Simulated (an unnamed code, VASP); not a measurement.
**Ti in two plane-wave programs**

Aim: how closely do two programs agree when they are given the same cell, functional and k mesh? The two relaxations start from unlike cells of this crystal (the structure described is the unnamed code's start), so only their ends are compared.

Method: plane waves, with VASP 6.6.1 beside it; PBEsol with D3(BJ) and LDA, spin-orbit coupling, in the unnamed code.

## Step 1: The structure

Symmetry: P6_3/mmc, No. 194, hexagonal system. The conventional cell has a = 2.950 Å, b = 2.950 Å, c = 4.680 Å, α = 90.00°, β = 90.00°, γ = 120.00°. Nearest to Ti lie 12 Ti at 2.89 to 2.95 Å.

Structure file:

```cif
data_structure
_symmetry_space_group_name_H-M 'P 1'
_symmetry_Int_Tables_number 1
_cell_length_a 2.9500
_cell_length_b 2.9500
_cell_length_c 4.6800
_cell_angle_alpha 90.000
_cell_angle_beta 90.000
_cell_angle_gamma 120.000
_cell_volume 35.27
loop_
_atom_site_label
_atom_site_type_symbol
_atom_site_fract_x
_atom_site_fract_y
_atom_site_fract_z
_atom_site_occupancy
Ti1 Ti 0.33333 0.66667 0.25000 1
Ti2 Ti 0.66667 0.33333 0.75000 1
```

## Step 2: VASP: relaxation of cell and atoms, PBEsol with D3(BJ)

The relaxed volume is the usual yardstick between codes: in a stiff, nearly cubic crystal its relative difference is about their pressure difference at one cell divided by the bulk modulus.

Lines of VASP's logs that name or quote its potential files are left out.

The input, INCAR:

```
SYSTEM = Ti
PREC = Accurate
ENCUT = 500
EDIFF = 1E-07
NELM = 120
ISMEAR = 0
SIGMA = 0.1
LREAL = .FALSE.
ALGO = Normal
GGA = PS
IVDW = 12
NBANDS = 18
LASPH = .TRUE.
LORBIT = 11
LWAVE = .FALSE.
LCHARG = .FALSE.
ISIF = 3
IBRION = 2
NSW = 80
EDIFFG = -0.005
GGA_COMPAT = .FALSE.
NELMIN = 4
KPAR = 2
```

The input, POSCAR:

```
Ti
1.0
    2.8487351306      0.0000000000      0.0000000000
   -1.4243675653      2.4670770445      0.0000000000
    0.0000000000      0.0000000000      4.5082817733
Ti
2
Direct
    0.3333331376      0.6666666667      0.2500000000
    0.6666664710      0.3333333333      0.7500000000
```

The input, KPOINTS:

```
Automatic mesh
0
Gamma
15 15 8
0 0 0
```

Potentials, in the order of the species: Ti_sv (PBE family, release 64).

Command:

```console
> mpirun -np 2 vasp_std
```

Numbers of over 12 decimals in the logs are rounded to 6 here.

Output:

```text
[banner, memory and clock lines left out]
running    2 mpi-ranks, on    1 nodes
 distrk:  each k-point on    1 cores,    2 groups
 distr:  one band on    1 cores,    1 groups

 POSCAR found type information on POSCAR Ti
 POSCAR found :  1 types and       2 ions
|                                                                             |
|               ----> ADVICE to this user running VASP <----                  |
|                                                                             |
|     You enforced a specific xc type in the INCAR file but a different       |
|     [... a line on the potential file left out ...]
|     I HOPE YOU KNOW WHAT YOU ARE DOING!                                     |
|                                                                             |

 LDA part: xc-table for (Slater+PW92), standard interpolation
 POSCAR, INCAR and KPOINTS ok, starting setup
 FFT: planning ... GRIDC
 FFT: planning ... GRID_SOFT
 FFT: planning ... GRID
 WAVECAR not read
 entering main loop
       N       E                     dE             d eps       ncg     rms          rms(c)
DAV:   1     0.252761819428E+03    0.25276E+03   -0.12958E+04  4860   0.166E+03
DAV:   2     0.109151957862E+02   -0.24185E+03   -0.23867E+03  4956   0.451E+02
DAV:   3    -0.175614318112E+02   -0.28477E+02   -0.28110E+02  9154   0.127E+02
DAV:   4    -0.186393321834E+02   -0.10779E+01   -0.10769E+01  5530   0.261E+01
DAV:   5    -0.186898154874E+02   -0.50483E-01   -0.50476E-01  7608   0.402E+00    0.136E+01
DAV:   6    -0.166459749015E+02    0.20438E+01   -0.70769E+00  5724   0.288E+01    0.362E+00
DAV:   7    -0.166234529943E+02    0.22522E-01   -0.89964E-01  7358   0.744E+00    0.215E+00
DAV:   8    -0.166586909359E+02   -0.35238E-01   -0.25758E-01  5590   0.611E+00    0.823E-01
DAV:   9    -0.166483075606E+02    0.10383E-01   -0.57422E-02  5644   0.264E+00    0.826E-02
DAV:  10    -0.166487848772E+02   -0.47732E-03   -0.35585E-03  7116   0.414E-01    0.992E-02
DAV:  11    -0.166488127858E+02   -0.27909E-04   -0.23303E-04  5908   0.131E-01    0.400E-02
DAV:  12    -0.166488029070E+02    0.98787E-05   -0.43856E-05  5872   0.632E-02    0.355E-03
DAV:  13    -0.166488027935E+02    0.11351E-06   -0.17502E-06  6852   0.105E-02    0.138E-03
DAV:  14    -0.166488029405E+02   -0.14698E-06   -0.19498E-07  4374   0.336E-03    0.363E-04
DAV:  15    -0.166488030504E+02   -0.10991E-06   -0.30879E-08  2762   0.127E-03    0.485E-05
DAV:  16    -0.166488030507E+02   -0.27012E-09   -0.12340E-08  2646   0.780E-04
   1 F= -.17965278E+02 E0= -.17960501E+02  d E =-.179653E+02
 curvature:   0.00 expect dE= 0.000E+00 dE for cont linesearch  0.000E+00
 trial: gam= 0.00000 g(F)=  0.142E-39 g(S)=  0.208E-04 ort = 0.000E+00 (trialstep = 0.100E+01)
 search vector abs. value=  0.208E-04
 bond charge predicted
       N       E                     dE             d eps       ncg     rms          rms(c)
DAV:   1    -0.166477192082E+02    0.10838E-02   -0.11909E-02  7606   0.138E+00    0.196E-01
DAV:   2    -0.166472263841E+02    0.49282E-03   -0.19378E-03  6454   0.485E-01    0.513E-02
DAV:   3    -0.166472099994E+02    0.16385E-04   -0.35237E-04  7028   0.119E-01    0.194E-02
DAV:   4    -0.166472238591E+02   -0.13860E-04   -0.50283E-05  6364   0.515E-02    0.788E-03
DAV:   5    -0.166472346620E+02   -0.10803E-04   -0.23819E-05  6370   0.294E-02    0.107E-02
DAV:   6    -0.166472370719E+02   -0.24099E-05   -0.53849E-06  7068   0.191E-02    0.311E-03
DAV:   7    -0.166472377033E+02   -0.63139E-06   -0.10066E-06  5966   0.778E-03    0.547E-04
DAV:   8    -0.166472377209E+02   -0.17649E-07   -0.43665E-08  2568   0.201E-03
   2 F= -.17965280E+02 E0= -.17960517E+02  d E =-.240287E-05
 trial-energy change:   -0.000002  1 .order   -0.000002   -0.000021    0.000016
 step:   0.5647(harm=  0.5647)  dis= 0.00000  next Energy=   -17.965284 (dE=-0.588E-05)
 bond charge predicted
       N       E                     dE             d eps       ncg     rms          rms(c)
DAV:   1    -0.166480157173E+02   -0.77801E-03   -0.22612E-03  7606   0.603E-01    0.857E-02
DAV:   2    -0.166479237401E+02    0.91977E-04   -0.36924E-04  6464   0.212E-01    0.224E-02
DAV:   3    -0.166479203654E+02    0.33748E-05   -0.66244E-05  6980   0.517E-02    0.841E-03
DAV:   4    -0.166479223573E+02   -0.19920E-05   -0.95642E-06  6378   0.224E-02    0.343E-03
DAV:   5    -0.166479239089E+02   -0.15515E-05   -0.44983E-06  6366   0.128E-02    0.462E-03
DAV:   6    -0.166479239825E+02   -0.73657E-07   -0.10065E-06  5856   0.830E-03    0.133E-03
DAV:   7    -0.166479238894E+02    0.93170E-07   -0.17998E-07  3604   0.346E-03
   3 F= -.17965283E+02 E0= -.17960514E+02  d E =-.586923E-05
 curvature:  -0.28 expect dE=-0.198E-06 dE for cont linesearch -0.110E-08
 trial: gam= 0.04736 g(F)=  0.205E-39 g(S)=  0.702E-06 ort =-0.285E-06 (trialstep = 0.913E+00)
 search vector abs. value=  0.722E-06
 reached required accuracy - stopping structural energy minimisation
```

Hardware: 2 MPI ranks of AMD EPYC 9R45 (Zen 5), shared host.

From OUTCAR (step 2):

```text
ion  position               nearest neighbor table
   1  0.333  0.667  0.250-   2 2.79   2 2.79   2 2.79   2 2.79   2 2.79   2 2.79
   2  0.667  0.333  0.750-   1 2.79   1 2.79   1 2.79   1 2.79   1 2.79   1 2.79

  LATTYP: Found a hexagonal cell.
 ALAT       =     2.8487351306
 C/A-ratio  =     1.5825556138

 Subroutine GETGRP returns: Found 24 space group operations
 (whereof 12 operations were pure point group operations)

The static configuration has the point symmetry D_3d.
 The point group associated with its full space group is D_6h.

 Found    135 irreducible k-points:

   k-points           NKPTS =    135   k-points in BZ     NKDIM =    135   number of bands    NBANDS=     18

   dimension x,y,z NGX =    24 NGY =   24 NGZ =   36
   dimension x,y,z NGXF=    48 NGYF=   48 NGZF=   72

   ENCUT  =  500.0 eV  36.75 Ry    6.06 a.u.   5.19  5.19  8.22*2*pi/ulx,y,z

   NELECT =      24.0000    total number of electrons

 k-points in reciprocal lattice and weights: Automatic mesh
   0.00000000  0.00000000  0.00000000       0.001
   0.06666667  0.00000000  0.00000000       0.003
   0.13333333  0.00000000  0.00000000       0.003
   0.20000000  0.00000000  0.00000000       0.003
   0.26666667  0.00000000  0.00000000       0.003
   0.33333333  0.00000000  0.00000000       0.003
   0.40000000  0.00000000  0.00000000       0.003
   0.46666667 -0.00000000  0.00000000       0.003
   0.06666667  0.06666667  0.00000000       0.003
[...]
0.33333333  0.26666667  0.50000000       0.007
   0.33333333  0.33333333  0.50000000       0.001

 Edisp (eV)   -1.31804

 average (electrostatic) potential at core
       1 -71.0666       2 -71.0666

 E-fermi :   9.2340

 k-point     1 :       0.0000    0.0000    0.0000
  band No.  band energies     occupation
    ...
      6     -23.1078      2.00000
      7     -23.0727      2.00000
      8     -23.0727      2.00000
      9       2.8030      2.00000
     10       6.2877      2.00000
     11      10.0394      0.00000
     12      10.0394      0.00000
     13      10.1861      0.00000
     14      10.2968      0.00000
     15      10.6149      0.00000
    ...

 k-point     2 :       0.0667    0.0000    0.0000
  band No.  band energies     occupation
    ...
      6     -23.1134      2.00000
      7     -23.1015      2.00000
      8     -23.0760      2.00000
      9       2.9402      2.00000
     10       6.3972      2.00000
     11       9.7676      0.00000
     12       9.9911      0.00000
     13      10.1396      0.00000
     14      10.3973      0.00000
     15      10.5448      0.00000
    ...

 k-point     3 :       0.1333    0.0000    0.0000
  band No.  band energies     occupation
    ...
      6     -23.1818      2.00000
      7     -23.1302      2.00000
      8     -23.0863      2.00000
      9       3.3388      2.00000
     10       6.6959      2.00000
     11       9.3519      0.09547
     12       9.3626      0.06899
     13      10.3260      0.00000
     14      10.4326      0.00000
     15      10.7097      0.00000
    ...

 Edisp (eV)   -1.31736

  Total       0.00315     0.00315    -0.00305    -0.00000    -0.00000     0.00000
  in kB       0.15935     0.15935    -0.15412    -0.00000    -0.00000     0.00000
  external pressure =        0.05 kB  Pullay stress =        0.00 kB

  energy-cutoff  :      500.00
  volume of cell :       31.66
      direct lattice vectors                 reciprocal lattice vectors
     2.848231537  0.000000000  0.000000000     0.351095052  0.202704819 -0.000000000
    -1.424115769  2.466640920 -0.000000000     0.000000000  0.405409637 -0.000000000
     0.000000000  0.000000000  4.506871763     0.000000000  0.000000000  0.221883393

 POSITION                                       TOTAL-FORCE (eV/Angst)
 -----------------------------------------------------------------------------------
     -0.00000      1.64443      1.12672         0.000000     -0.000000      0.000000
      1.42412      0.82221      3.38015        -0.000000      0.000000      0.000000
 -----------------------------------------------------------------------------------
    total drift:                                0.002099     -0.000009     -0.000000

  FREE ENERGIE OF THE ION-ELECTRON SYSTEM (eV)
  ---------------------------------------------------
  free  energy   TOTEN  =       -17.9652834972 eV

  energy  without entropy=      -17.9557453205  energy(sigma->0) =      -17.96051441

 reached required accuracy - stopping structural energy minimisation

 total charge
# of ion       s       p       d       tot
------------------------------------------
    1        2.272   6.140   1.960  10.371
    2        2.272   6.140   1.960  10.371
--------------------------------------------------
tot          4.543  12.280   3.919  20.743

[... 3 further parts left out ...]
```

The run keeps the 24 symmetry operations of its start, so it cannot find a distortion of lower symmetry.

## Step 3: unnamed code: relaxation of cell and atoms, PBEsol with D3(BJ)

The unnamed code runs on its default PAW (the set named soft_2) files.

Its own start cell and the same functional, mesh and smearing now go to the unnamed code.

The input, input.yaml:

```yaml
crystal:
  lattice:
    - [2.95, 0.0, 0.0]
    - [-1.475, 2.5547749412, 0.0]
    - [0.0, 0.0, 4.68]
  atoms:
    - { symbol: Ti, position: [0.3333333333, 0.6666666667, 0.25] }
    - { symbol: Ti, position: [0.6666666667, 0.3333333333, 0.75] }
kpoints:
  mp_grid: { grid: [15, 15, 8] }
hamiltonian:
  xc: pbesol
  dispersion: d3bj
scf:
  occupations: { method: gaussian, width: 0.1 }
output:
  forces: true
  stress: true
  eigenvalues: true
basis:
  ecutwfc: 420.0
relax:
  adjacent_minimum: "off"
  f_tol: 0.01
  max_steps: 50
  cell: { stress_tol: 0.05 }
```

Command:

```console
> dft run input.yaml --threads 4 --pin off --max-ram 16384MiB --backend cpu --events-out ev --progress --plain --runs-dir out
```

Output:

```text
The last accepted step is kept in <dir> (removed where the run ends without a failure and the disk answers)
Engine: dft, aarch64-unknown-linux-gnu
Pseudopotentials: kind: paw
Pseudopotential: Ti, paw, valence charge 12, recommended cutoff 420 eV (normal), Ti.paw
Functional definition: PBEsol
  exchange = pbesol_x
  correlation = pbesol_c
Crystal: 2 atoms, lattice volume = 35.271 Å³
Basis set: ecut = 420 eV, 687 PW (Γ), exchange–correlation on 40×40×64 points (8 copies of the dense FFT grid, shifted against one another)
Bands: 16, of which v1, the nominal top of the filled ones, is band 12 counted from 1 (11 counted from 0)
Symmetry: 24 space group operations
Space group: P63/mmc (ITA 194), of the structure as read, at distance tolerance 3.3e-5 Å
k-points: 135 of 1800
Non-local potential: Ti, projectors of the file, l = 0: 3, l = 1: 2, l = 2: 3, l = 3: 1
PAW form: soft (Blöchl's): semilocal exchange-correlation on the pseudo side does not see the compensation charge
PAW frozen core: Ti, regenerated for the run's functional, and the local potential with it (the file was generated under x = pbe(κ = 0.804, μ = 0.219515), c = pbe(β = 0.066725))
PAW one-centre angular grid: Ti, 590 points (default); XC on 64 Gauss nodes
Initial density: superposition of atomic densities (neutral atoms: chi_scale 0, normalization atom), corrected by the library's trained network
Initial wavefunctions: pseudopotential atomic-orbital guess
Functional: x = pbesol(κ = 0.804, μ = 0.123457), c = pbesol(β = 0.046)
SCF iter   1: F=—  HF=-4948.951892 eV  |F-HF|=—  |Δ(HF+E_count)|=         —  Δρ=8.43e-3  dr2=1.91e-2  ethr=1.77e-3  ⟨swp⟩=3.6  Hψ=8671  notcnv=0
preconditioner: auto → none  [metal: Δε(μ)=0.026 eV  Ē_g=2.827 eV  σ=0.100 eV  W_gap=0.15  n_scr=8 (ndim 8)  ℏωp=17.7 eV  f_vac=0.000  D(μ)=1.87/eV (n_scr^D=22)  sad-step TF]
SCF iter   2: F=—  HF=-4948.946324 eV  |F-HF|=—  |Δ(HF+E_count)|=   5.57e-3  Δρ=3.68e-3  dr2=3.82e-3  ethr=7.97e-5  ⟨swp⟩=2.2  Hψ=3902  notcnv=0  defer=7
SCF iter   3: F=—  HF=-4948.945281 eV  |F-HF|=—  |Δ(HF+E_count)|=   1.04e-3  Δρ=3.39e-4  dr2=1.21e-5  ethr=1.59e-5  ⟨swp⟩=3.0  Hψ=3854  notcnv=0  defer=7
SCF iter   4: F=—  HF=-4948.945279 eV  |F-HF|=—  |Δ(HF+E_count)|=   1.85e-6  Δρ=4.07e-5  dr2=1.65e-7  ethr=5.04e-8  ⟨swp⟩=2.0  Hψ=3589  notcnv=0  defer=7
iter 5 did not close the SCF: its close was put off for the readings that it lacked (scf_convergence_deferred on its scf_iter line)
SCF iter   5: F=-4948.945279 eV  HF=-4948.945279 eV  |F-HF|=2.82e-9  |Δ(HF+E_count)|=   2.81e-7  Δρ=4.12e-6  dr2=4.23e-9  ethr=6.89e-10  ⟨swp⟩=2.0  Hψ=2706  notcnv=0  defer=7
SCF iter   6: F=-4948.945279 eV  HF=-4948.945279 eV  |F-HF|=6.82e-11  |Δ(HF+E_count)|=   1.32e-9  Δρ=6.40e-7  dr2=8.80e-11  ethr=1.76e-11  ⟨swp⟩=1.5  Hψ=6737  notcnv=0
SCF 1 converged in 6 iterations: F = -4948.945279 eV  dr2 = 8.80e-11
  greatest PAW one-centre occupation: 0.999 electrons in one spin orbital (limit 2), on the Ti atom at site 1 (counted from 0), in its partial waves of l = 0
relax step   1: F+E_penalty+E_count = -4948.94527942 eV  Δ(F+E_penalty+E_count) = +0.000e0 eV  max|allowed force component| = 5.551e-17 eV/Å  Δτ_max = 0.0000 Å  P = -11.186 GPa  Ω = 35.271 Å³  (6 SCF iters, dr2 threshold 1.00e-7 eV, accepted)
[...]
relax step   3: F+E_penalty+E_count = -4949.07692829 eV  Δ(F+E_penalty+E_count) = -2.391e-2 eV  max|allowed force component| = 5.829e-16 eV/Å  Δτ_max = 0.0000 Å  P = -0.718 GPa  Ω = 31.955 Å³  energy of the carried Pulay correction = +1.990e-4 eV  (6 SCF iters, dr2 threshold 2.00e-7 eV, accepted)
[...]
relax step   4: F+E_penalty+E_count = -4949.07737945 eV  Δ(F+E_penalty+E_count) = -4.512e-4 eV  max|allowed force component| = 5.921e-16 eV/Å  Δτ_max = 0.0000 Å  P = -0.043 GPa  Ω = 31.786 Å³  energy of the carried Pulay correction = +2.097e-4 eV  (6 SCF iters, dr2 threshold 2.00e-7 eV, accepted)
[...]
relax step   5: F+E_penalty+E_count = -4949.07739421 eV  Δ(F+E_penalty+E_count) = -1.476e-5 eV  max|allowed force component| = 5.366e-16 eV/Å  Δτ_max = 0.0000 Å  P = +0.011 GPa  Ω = 31.773 Å³  energy of the carried Pulay correction = +2.105e-4 eV  (6 SCF iters, dr2 threshold 5.78e-8 eV, accepted)
[...]
relax step   6: F+E_penalty+E_count = -4949.07711174 eV  Δ(F+E_penalty+E_count) = +2.825e-4 eV  max|allowed force component| = 4.441e-16 eV/Å  Δτ_max = 0.0000 Å  P = +0.023 GPa  Ω = 31.773 Å³  stress off target by 4.37e-2 GPa  SCF on the basis re-selected at this cell (its energy is not comparable with the rows above)  (6 SCF iters)
basis re-selected at this cell: Δ(F+E_penalty+E_count) = +2.825e-4 eV, ΔP = +0.012 GPa vs the last step (what re-selecting the basis moved, of the pressure what is left beyond the Pulay correction that the steps carried, after the strain that the cell walked since its last selection, with what the two solves' SCF thresholds leave and, on support functions, any second-order correction that the steps lacked; it is no m [...]
SCF converged after 6 iterations
Free energy (F): -4949.077112 eV
Harris-Foulkes:  -4949.077112 eV  (|F-HF|=0.00e0)
Internal energy: -4949.067590 eV  (E = F + TS)
E sigma→0 (E₀):  -4949.072351 eV
Entropy (-TS):   -0.009522 eV (-4.761 meV/atom)
Fermi energy:    14.723725 eV
--- Per-component energies (eV) ---
  E_band       = -278.476964
  E_kinetic    = 549.103998
  E_local      = -1527.985938  (includes V_loc(G=0)·N_el)
  E_nonlocal   = 19.077969
  E_hartree    = 634.166167
  E_xc         = -194.855603
  E_vxc        = -244.952643  (∫ρ·V_xc dr)
  E_paw        = -2045.608734  (= ΣΔE_a)
  E_vpaw       = -342.052924  (= ΣTr[D̂ρ^β])
  E_aug_tail   = 0.000239  (compensation charges beyond the density's cutoff)
  E_ewald      = -2381.931292
  E_disp       = -1.313165  (pairwise vdW)
  E_core_change = 0.278769  (= ΣΔE_core)
  E_smearing   = -0.009522  (= −TS)
  E_closure    = 0.000000  (closes the sum)
  Σ components = -4949.077112   (vs F -4949.077112, Δ=0.00e0)
--- Forces (eV/Å), atoms counted from 1 ---
  atom   1  Ti     0.00000000     0.00000000    -0.00000000
  atom   2  Ti     0.00000000    -0.00000000     0.00000000
  max |Σ_I F_I| component: 7.40e-17 eV/Å
--- Stress (GPa, compression-positive) ---
        0.043718       0.000000       0.000000
        0.000000       0.043718       0.000000
        0.000000       0.000000      -0.017584
  P = ⅓ Tr σ = 0.0233 GPa (0.233 kbar)
--- Band table (eV; the first three rows and the last of 135) ---
  k-point 0: bands = [... 8 lower, 8.3398, 11.7956, 15.5321, 15.5321, 15.6809, 15.7612, 16.1076, 16.1076]
  k-point 1: bands = [... 8 lower, 8.4836, 11.7520, 15.4611, 15.4611, 15.5044, 15.5980, 16.0244, 16.0244]
  k-point 2: bands = [... 8 lower, 8.9000, 11.5483, 15.0121, 15.3612, 15.3612, 15.3716, 15.8241, 15.8241]
  k-point 134: bands = [... 8 lower, 13.3330, 13.3330, 13.4982, 13.4982, 14.5476, 14.5476, 16.5518, 16.5518]
--- Relaxed structure (5 steps of the walk, 5 accepted, 1 SCFs on fresh bases) ---
  F+E_penalty+E_count = -4949.07711174 eV   max|allowed force component| = 4.441e-16 eV/Å   (the final SCF, on the basis selected at the relaxed cell)
  cell:  # Å, volume = 31.7731 Å³
    - [2.851482, 0, 0]
    - [-1.425741, 2.469456, -3.2737535008593143e-18]
    - [0, -5.997070871899491e-18, 4.512193]
  atoms:
    - { symbol: Ti, position: [0.333333, 0.666667, 0.25] }
    - { symbol: Ti, position: [0.666667, 0.333333, 0.75] }
```

The job ended after 6.6 s (4 threads of Arm Neoverse V1, shared host; peak memory 0.38 GiB).

## Step 4: Side by side

Known differences besides the potentials themselves: the cutoff is 420 eV in the unnamed code and 500 eV in VASP; the unnamed code makes its cores anew for this functional, VASP keeps those of its PBE data sets; the unnamed code adds a Pulay correction to the stress that steers its cell, VASP none. Total energies have different zeros and are not compared.

The two programs side by side:

| quantity | unnamed code | VASP | difference |
| --- | --- | --- | --- |
| volume (Å³) | 31.77 | 31.66 | +0.35 % |
| edge a after relaxation, in the typed setting (Å) | 2.852 | 2.848 | +0.12 % |
| edge c after relaxation, in the typed setting (Å) | 4.512 | 4.507 | +0.12 % |

(Part 1 of 2 ends here.)

[Lines on the potential files, build, host, timing and source positions are cut from VASP's logs without a mark.]

[Logs are printed without paths, hosts, clocks, repeated set-up lines and the standing remarks that a program may print on its own settings, such as how far it seeks lower states.]

[Hosts, paths, dates, database ids (printed as entryN), source tags and the programs' standing remarks are cut or masked in the printed files.]

[VASP runs that did not converge can be left out without a line of their own.]
